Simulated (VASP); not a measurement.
# Al8HC in VASP: single point with PBEsol

Aim: the single point of Al8HC with PBEsol.

Everything below comes from runs of VASP 6.6.1. Logs are shortened: lines on timing, memory, paths and dates and some standing lists are left out, and cuts for length are marked.

## 1. The cell of the first run

The cell holds a slab with vacuum, 10 atoms: a = 2.836 Å, b = 2.836 Å, c = 36.414 Å, α = 90.00°, β = 90.00°, γ = 120.00°.

## 2. Single point, PBEsol

INCAR

```
ALGO = Normal
DIPOL = 0.5 0.5 0.511
EDIFF = 1E-6
ENCUT = 520
GGA = PS
IDIPOL = 3
ISIF = 2
ISMEAR = 0
LASPH = True
LCHARG = False
LDIPOL = True
LREAL = False
LWAVE = False
NBANDS = 26
NELM = 80
PREC = Accurate
SIGMA = 0.1
```

KPOINTS

```
k-points
0
Gamma
  12 12 1
```

POSCAR

```
Al8HC
1.0
    2.8362844922      0.0000000000      0.0000000000
   -1.4181422461      2.4562944226      0.0000000000
    0.0000000000      0.0000000000     36.4137615421
Al C H
8 1 1
Direct
    0.3333333334      0.6666666667      0.2334282327
    0.0000000000      0.0000000000      0.2974297877
    0.6666666667      0.3333333333      0.3614313427
    0.0000000000      0.0000000000      0.4254328977
    0.3343335372      0.6686670743      0.4893398527
    0.0017789768      0.0035579537      0.5530186440
    0.6688395057      0.3376790114      0.6166325319
    0.0028944424      0.0057888849      0.6805573497
    0.3362782576      0.6725565152      0.7105215630
    0.3365455538      0.6730911076      0.7406067367
```

Potentials or basis: VASP PAW PBE potentials, release 64 (Al, C, H).

Run with:

```bash
$ cat potpaw_PBE.64/Al/POTCAR potpaw_PBE.64/C/POTCAR potpaw_PBE.64/H/POTCAR > POTCAR
$ mpirun -np 1 vasp_std > vasp.out
```

OUTCAR:

```text
EDIFF = 1E-6
   ENCUT = 520
   GGA = PS
   ISIF = 2
   ISMEAR = 0
   LASPH = True
   LREAL = False
   NELM = 80
   PREC = Accurate

 ion  position               nearest neighbor table
   1  0.333  0.667  0.233-   2 2.85   2 2.85   2 2.85
   2  0.000  0.000  0.297-   1 2.85   3 2.85   1 2.85   3 2.85   1 2.85   3 2.85
   3  0.667  0.333  0.361-   4 2.85   2 2.85   4 2.85   2 2.85   4 2.85   2 2.85
   4  0.000  0.000  0.425-   5 2.84   5 2.84   3 2.85   3 2.85   3 2.85   5 2.85
   5  0.334  0.669  0.489-   6 2.84   6 2.84   6 2.84   4 2.84   4 2.84   4 2.85
   6  0.002  0.004  0.553-   7 2.84   5 2.84   7 2.84   7 2.84   5 2.84   5 2.84
   7  0.669  0.338  0.617-   6 2.84   6 2.84   6 2.84   8 2.85   8 2.85   8 2.85
   8  0.003  0.006  0.681-   9 1.97   9 1.97   9 1.97   7 2.85   7 2.85   7 2.85
   9  0.336  0.673  0.711-  10 1.10   8 1.97   8 1.97   8 1.97
  10  0.337  0.673  0.741-   9 1.10

  LATTYP: Found a hexagonal cell.
 ALAT       =     2.8362844922
 C/A-ratio  =    12.8385433980

  Lattice vectors:

 A1 = (   2.8362844922,   0.0000000000,   0.0000000000)
 A2 = (  -1.4181422461,   2.4562944226,   0.0000000000)
 A3 = (   0.0000000000,   0.0000000000,  36.4137615421)

Analysis of symmetry for initial positions (statically):
=====================================================================
 Subroutine PRICEL returns:
 Original cell was already a primitive cell.

 Routine SETGRP: Setting up the symmetry group for a
 hexagonal supercell.

 Subroutine GETGRP returns: Found  2 space group operations
 (whereof  2 operations were pure point group operations)
 out of a pool of 24 trial point group operations.

The static configuration has the point symmetry C_1h.

Analysis of symmetry for dynamics (positions and initial velocities):
=====================================================================
 Subroutine PRICEL returns:
 Original cell was already a primitive cell.

 Routine SETGRP: Setting up the symmetry group for a
 hexagonal supercell.

 Subroutine GETGRP returns: Found  2 space group operations
 (whereof  2 operations were pure point group operations)
 out of a pool of 24 trial point group operations.

The dynamic configuration has the point symmetry C_1h.

 Subroutine INISYM returns: Found  2 space group operations
 (whereof  2 operations are pure point group operations),
 and found     1 'primitive' translations

----------------------------------------------------------------------------------------

                                     Primitive cell

  volume of cell :     253.6856

  direct lattice vectors                    reciprocal lattice vectors
     2.836284492  0.000000000  0.000000000     0.352573941  0.203558659  0.000000000
    -1.418142246  2.456294423  0.000000000     0.000000000  0.407117319  0.000000000
     0.000000000  0.000000000 36.413761542     0.000000000  0.000000000  0.027462145

  length of vectors
     2.836284492  2.836284492 36.413761542     0.407117319  0.407117319  0.027462145

  position of ions in fractional coordinates (direct lattice)
     0.333333333  0.666666667  0.233428233
     0.000000000  0.000000000  0.297429788
     0.666666667  0.333333333  0.361431343
     0.000000000  0.000000000  0.425432898
     0.334333537  0.668667074  0.489339853
     0.001778977  0.003557954  0.553018644
     0.668839506  0.337679011  0.616632532
     0.002894442  0.005788885  0.680557350
     0.336278258  0.672556515  0.710521563
     0.336545554  0.673091108  0.740606737

  ion indices of the primitive-cell ions
   primitive index   ion index
                 1           1
                 2           2
                 3           3
                 4           4
                 5           5
                 6           6
                 7           7
                 8           8
                 9           9
                10          10

----------------------------------------------------------------------------------------

 KPOINTS: k-points

Automatic generation of k-mesh.
 Grid dimensions read from file:
 generate k-points for:   12   12    1

 Generating k-lattice:

  Cartesian coordinates                     Fractional coordinates (reciprocal lattice)
     0.029381162  0.016963222  0.000000000     0.083333333  0.000000000  0.000000000
     0.000000000  0.033926443  0.000000000     0.000000000  0.083333333  0.000000000
     0.000000000  0.000000000  0.027462145     0.000000000  0.000000000  1.000000000

  Length of vectors
     0.033926443  0.033926443  0.027462145

  Shift w.r.t. Gamma in fractional coordinates (k-lattice)
     0.000000000  0.000000000  0.000000000

 Subroutine IBZKPT returns following result:
 ===========================================

 Found     43 irreducible k-points:

 Following reciprocal coordinates:
            Coordinates               Weight
  0.000000  0.000000  0.000000      1.000000
  0.083333 -0.000000  0.000000      4.000000
  0.000000  0.083333  0.000000      2.000000
  0.166667 -0.000000  0.000000      4.000000
  0.000000  0.166667  0.000000      2.000000
  0.250000 -0.000000  0.000000      4.000000
[... 16 lines left out ...]
 -0.083333  0.416667  0.000000      4.000000
 -0.416667  0.333333  0.000000      4.000000
 [... further k-points ...]
   k-points           NKPTS =     43   k-points in BZ     NKDIM =     43   number of bands    NBANDS=     26
   number of dos      NEDOS =    301   number of ions     NIONS =     10
   total plane-waves  NPLWV = 161280
   dimension x,y,z NGX =    24 NGY =   24 NGZ =  280
   dimension x,y,z NGXF=    48 NGYF=   48 NGZF=  560
   ions per type =               8   1   1
   NGX,Y,Z   is equivalent  to a cutoff of  14.07, 14.07, 12.78 a.u.
   NGXF,Y,Z  is equivalent  to a cutoff of  28.13, 28.13, 25.57 a.u.
 SYSTEM =  unknown system
   PREC   = accura    normal or accurate (medium, high low for compatibility)
   ISTART =      0    job   : 0-new  1-cont  2-samecut
   ICHARG =      2    charge: 1-file 2-atom 10-const
   ISPIN  =      1    spin polarized calculation?
   LNONCOLLINEAR =      F non collinear calculations
   LSORBIT =      F    spin-orbit coupling
   LASPH  =      T    aspherical Exc in radial PAW
   ENCUT  =  520.0 eV  38.22 Ry    6.18 a.u.   5.27  5.27 67.71*2*pi/ulx,y,z
   NELM   =     80;   NELMIN=  2; NELMDL= -5     # of ELM steps
   EDIFF  = 0.1E-05   stopping-criterion for ELM
   LREAL  =      F    real-space projection
   EDIFFG = 0.1E-04   stopping-criterion for IOM
   NSW    =      0    number of steps for IOM
   IBRION =     -1    ionic relax: 0-MD 1-quasi-New 2-CG
   NFREE  =      0    steps in history (QN), initial steepest desc. (CG)
   ISIF   =      2    stress and relaxation
   ISYM   =      2    0-nonsym 1-usesym 2-fastsym
   POTIM  = 0.5000    time-step for ionic-motion
   TEBEG  =    0.0;   TEEND  =   0.0 temperature during run
   PSTRESS=    0.0 pullay stress
   NELECT =      29.0000    total number of electrons
   NUPDOWN=      -1.0000    fix difference up-down
   EMIN   =  10.00;   EMAX   =-10.00  energy-range for DOS
   EFERMI =   0.00;   METHOD = LEGACY
   ISMEAR =     0;   SIGMA  =   0.10  broadening in eV -4-tet -1-fermi 0-gaus
   EFERMI_NEDOS =   21; number of points for ismear=-14 and -15
   IALGO  =     38    algorithm
   IMIX   =      4    mixing-type and parameters
     AMIX     =   0.40;   BMIX     =  1.00
     AMIX_MAG =   1.60;   BMIX_MAG =  1.00
  volume/ion in A,a.u.               =      25.37       171.20
  Fermi-wavevector in a.u.,A,eV,Ry     =   0.794527  1.501439  8.589003  0.631274
  Thomas-Fermi vector in A             =   1.900677
   LORBIT       =      0    0 simple, 1 ext, 2 COOP (PROOUT), +10 PAW based schemes
   GGA     = PS    functional components
   LHFCALC =     F    Hartree Fock is set to
   AEXX    =    0.0000 exact exchange contribution
   IVDW    =     0    specifies the selected vdW correction
   LEPSILON=     F    determine dielectric tensor
   LRPA    =     F    only Hartree local field effects (RPA)
 non-spin polarized calculation
 Gauss-broadening in eV      SIGMA  =   0.10
  energy-cutoff  :      520.00
  volume of cell :      253.69
 maximum number of plane-waves:      6876
 NGX is ok and might be reduce to    24
   NGX = 11   NGY = 11   NGZ =135

 dipolmoment           0.000000      0.000000      0.022562 electrons x Angstroem

 number of electron      28.9999999 magnetization

 dipolmoment           0.000000      0.000000     -0.022636 electrons x Angstroem

 Free energy of the ion-electron system (eV)
  ---------------------------------------------------
  ext. energy  EPLUGINS =         0.00000000
  ---------------------------------------------------
  free energy    TOTEN  =       -43.19541603 eV

  energy without entropy =      -43.17517547  energy(sigma->0) =      -43.18529575

 E-fermi :   2.5649     XC(G=0):  -6.1524

 val. band max:        2.5198785384   @ k =   0.5000   0.3333   0.0000
 cond. band min:       2.5786228335   @ k =   0.0000   0.5000   0.0000
 fundamental gap:      0.0587442951
 Fermi energy:         2.5648849582

 k-point     1 :       0.0000    0.0000    0.0000
  band No.  band energies     occupation
      1     -11.2883      2.00000
      2      -8.5517      2.00000
      3      -8.2212      2.00000
      4      -7.6911      2.00000
      5      -6.9895      2.00000
      6      -6.1756      2.00000
[... 18 lines left out ...]
     25      11.3659      0.00000
     26      12.3937      0.00000

 k-point     2 :       0.0833   -0.0000    0.0000
  band No.  band energies     occupation
      1     -11.1588      2.00000
      2      -8.3819      2.00000
      3      -8.0525      2.00000
      4      -7.5246      2.00000
      5      -6.8270      2.00000
      6      -6.0202      2.00000
[... 18 lines left out ...]
     25      10.9907      0.00000
     26      11.1391      0.00000

 k-point     3 :       0.0000    0.0833    0.0000
  band No.  band energies     occupation
      1     -11.1588      2.00000
      2      -8.3819      2.00000
      3      -8.0525      2.00000
      4      -7.5246      2.00000
      5      -6.8270      2.00000
      6      -6.0202      2.00000
[... 18 lines left out ...]
     25      10.9915      0.00000
     26      11.1374      0.00000

 k-point     4 :       0.1667   -0.0000    0.0000
  band No.  band energies     occupation
      1     -10.7779      2.00000
      2      -7.8739      2.00000
      3      -7.5480      2.00000
      4      -7.0273      2.00000
      5      -6.3435      2.00000
      6      -5.5605      2.00000
[... 18 lines left out ...]
     25       9.1656      0.00000
     26       9.6168      0.00000
[... 496 lines left out ...]
      1      -8.9537      2.00000
      2      -5.0394      2.00000
      3      -4.7613      2.00000
      4      -4.3572      2.00000
      5      -3.8355      2.00000
      6      -3.1454      2.00000
[... 18 lines left out ...]
     25       7.1717      0.00000
     26       7.5390      0.00000

 k-point    23 :      -0.0833    0.4167    0.0000
  band No.  band energies     occupation
      1      -8.9537      2.00000
      2      -5.0394      2.00000
      3      -4.7613      2.00000
      4      -4.3572      2.00000
      5      -3.8355      2.00000
      6      -3.1455      2.00000
[... 18 lines left out ...]
     25       7.1761      0.00000
     26       7.5325      0.00000

 k-point    24 :      -0.4167    0.3333    0.0000
  band No.  band energies     occupation
      1      -8.9537      2.00000
      2      -5.0394      2.00000
      3      -4.7613      2.00000
      4      -4.3572      2.00000
      5      -3.8355      2.00000
      6      -3.1454      2.00000
[... 18 lines left out ...]
     25       7.1742      0.00000
     26       7.5356      0.00000

 [... further k-points ...]

------------------------ aborting loop because EDIFF is reached ----------------------------------------

 vacuum level on the upper side and lower side of the slab       (xc-potential included)        -0.306         0.274

  FORCE on cell =-STRESS in cart. coord.  units (eV):
  Direction    XX          YY          ZZ          XY          YZ          ZX
  --------------------------------------------------------------------------------------
  -------------------------------------------------------------------------------------
  Total        3.0301013      3.0210321      0.0486948      0.0000000     -0.0198547      0.0000000
  in kB       19.1369172     19.0796394      0.3075370      0.0000000     -0.1253946      0.0000000
  external PRESSURE =      12.8413645 kB  Pullay stress =       0.0000000 kB

 VOLUME and BASIS-vectors are now :
 -----------------------------------------------------------------------------
  energy-cutoff  :      520.00
  volume of cell :      253.69
      direct lattice vectors                 reciprocal lattice vectors
     2.836284492  0.000000000  0.000000000     0.352573941  0.203558659  0.000000000
    -1.418142246  2.456294423  0.000000000     0.000000000  0.407117319  0.000000000
     0.000000000  0.000000000 36.413761542     0.000000000  0.000000000  0.027462145

 POSITION                                       TOTAL-FORCE (eV/Angst)
 -----------------------------------------------------------------------------------
      0.00000      1.63753      8.50000        -0.000000     -0.000079     -0.024478
      0.00000      0.00000     10.83054        -0.000000      0.000018      0.025048
      1.41814      0.81876     13.16107        -0.000000      0.000149      0.030869
      0.00000      0.00000     15.49161        -0.000000      0.001743     -0.034195
      0.00000      1.64244     17.81870        -0.000000     -0.000239     -0.000223
     -0.00000      0.00874     20.13749        -0.000000     -0.000672      0.003504
      1.41814      0.82944     22.45391         0.000000      0.000892     -0.002079
     -0.00000      0.01422     24.78165         0.000000      0.001952     -0.023097
      0.00000      1.65200     25.87276         0.000000     -0.002014     -0.017362
      0.00000      1.65331     26.96828        -0.000000     -0.001750      0.042013
 -----------------------------------------------------------------------------------
    total drift:                                0.000000     -0.000020     -0.000226

  FREE ENERGIE OF THE ION-ELECTRON SYSTEM (eV)
  ---------------------------------------------------
  free  energy   TOTEN  =       -43.1954160250 eV

  energy  without entropy=      -43.1751754669  energy(sigma->0) =      -43.18529575

 vacuum level on the upper side and lower side of the slab         6.112         6.686
```

It took 10 min on 1 thread of Intel Xeon 6975P-C (Granite Rapids), shared host; peak memory 0.55 GiB.

What came out:

| Quantity | Value |
| --- | --- |
| Free energy | -43.1954 eV |
| Largest force | 0.042 eV/Å |
| Band gap on the k mesh | zero (an odd number of electrons rules out a gap without spin polarisation) |

Forces in eV/Å, atoms in the order of the input:
```
Al   0.000  0.000 -0.024
Al   0.000  0.000  0.025
Al   0.000  0.000  0.031
Al   0.000  0.002 -0.034
Al   0.000  0.000  0.000
Al   0.000 -0.001  0.004
Al   0.000  0.001 -0.002
Al   0.000  0.002 -0.023
C    0.000 -0.002 -0.017
H    0.000 -0.002  0.042
```

Caveat: the PAW data sets were made with another functional, which shifts forces and pressure a little.

The gap in the log of VASP goes by the Fermi energy; the results here count the filled bands.